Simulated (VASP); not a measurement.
Input of a VASP 6.6.1 run:

Contents of POSCAR:

```
NiBi
4.1179
    1.000009232764      0.000000000000      0.000000000000
   -0.500004616382      0.866033399597      0.000000000000
    0.000000000000      0.000000000000      1.273418407441
Bi Ni
2 2
Direct
    0.6666666667      0.3333333333      0.7500000000
    0.3333333333      0.6666666667      0.2500000000
    0.0000000000      0.0000000000      0.0000000000
    0.0000000000      0.0000000000      0.5000000000
```

Contents of INCAR.step1:

```
SYSTEM = NiBi
ALGO = Fast
EDIFF = 1E-6
ENCUT = 520
GGA = PS
ISIF = 2
ISMEAR = 1
ISPIN = 2
LASPH = .True.
LCHARG = .True.
LDAU = .True.
LDAUJ = 0 0.5
LDAUL = -1 2
LDAUPRINT = 1
LDAUTYPE = 1
LDAUU = 0 3.5
LMAXMIX = 4
LREAL = .False.
LWAVE = .False.
MAGMOM = 0 0 1 1
NBANDS = 37
NELM = 100
PREC = Accurate
SIGMA = 0.2
```

The input KPOINTS.step1:

```
k-points
0
Gamma
  8 8 5
  0 0 0
```

Contents of INCAR.step2:

```
SYSTEM = NiBi
ALGO = Fast
EDIFF = 1E-6
ENCUT = 520
GGA = PS
ICHARG = 11
ISIF = 2
ISMEAR = -5
ISPIN = 2
LASPH = .True.
LCHARG = .False.
LDAU = .True.
LDAUJ = 0 0.5
LDAUL = -1 2
LDAUPRINT = 1
LDAUTYPE = 1
LDAUU = 0 3.5
LMAXMIX = 4
LORBIT = 10
LREAL = .False.
LWAVE = .False.
MAGMOM = 0 0 1 1
NBANDS = 37
NEDOS = 2001
NELM = 100
PREC = Accurate
SIGMA = 0.2
```

Contents of KPOINTS.step2:

```
k-points
0
Gamma
  12 12 8
  0 0 0
```

Potentials or basis: VASP PAW PBE potentials, release 64 (Bi_d, Ni).

Command:

```console
$ cat potpaw_PBE.64/Bi_d/POTCAR potpaw_PBE.64/Ni/POTCAR > POTCAR
$ cp INCAR.step1 INCAR
$ cp KPOINTS.step1 KPOINTS
$ mpirun -np 1 vasp_std > vasp.out
$ cp INCAR.step2 INCAR
$ cp KPOINTS.step2 KPOINTS
$ mpirun -np 1 vasp_std > vasp.out
```

(1) What does it give for the net moment?

## Answers

(1) 0.00 μB per cell.

Caveat: the U is typed as a test and isn't derived for this compound.

The VASP run behind this (4 atoms in its input) took 5.7 min of wall time on one MPI rank of Intel Xeon Platinum 8488C (Sapphire Rapids). The host was shared with other jobs, which can slow a run.
